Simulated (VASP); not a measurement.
## HfB: equation of state with PBE

The system is HfB.

```
Hf B
1.0
     0.00000    2.31000    2.31000
     2.31000    0.00000    2.31000
     2.31000    2.31000    0.00000
Hf B
1 1
Direct
  0.50000 0.50000 0.50000
  0.00000 0.00000 0.00000
```

| Property | Result |
| --- | --- |
| Program | VASP 6.6.1 |
| Task | equation of state |
| Functional | PBE |
| Potentials or basis | VASP PAW PBE potentials, release 64 (Hf_pv, B) |
| Cutoff | 520 eV |
| k mesh | 10 × 10 × 10 |
| Occupations | fermi-dirac, width 0.05 eV |
| Spin | no spin polarisation |
| Further INCAR settings | ALGO = Normal; EDIFF = 1e-07; NBANDS = 14 |

- Equilibrium volume: 14.14 Å³/atom (rough: see the caveat)
- Bulk modulus: 171 GPa (rough)

Energy against volume, from the lowest point:
```
volume (Å³/atom)  energy (meV/atom)
          11.587             288.90
          11.833             217.62
          12.080             156.69
          12.326             105.25
          12.573              62.46
          12.819              27.60
          13.066               0.00
```

All runs of the series together: 65 s on 1 thread of AMD EPYC 9R45 (Zen 5), on a shared host.

Caveat: the minimum lies near or beyond the end of the volumes run. The run has no spin-orbit coupling, so splittings on Hf are missing.
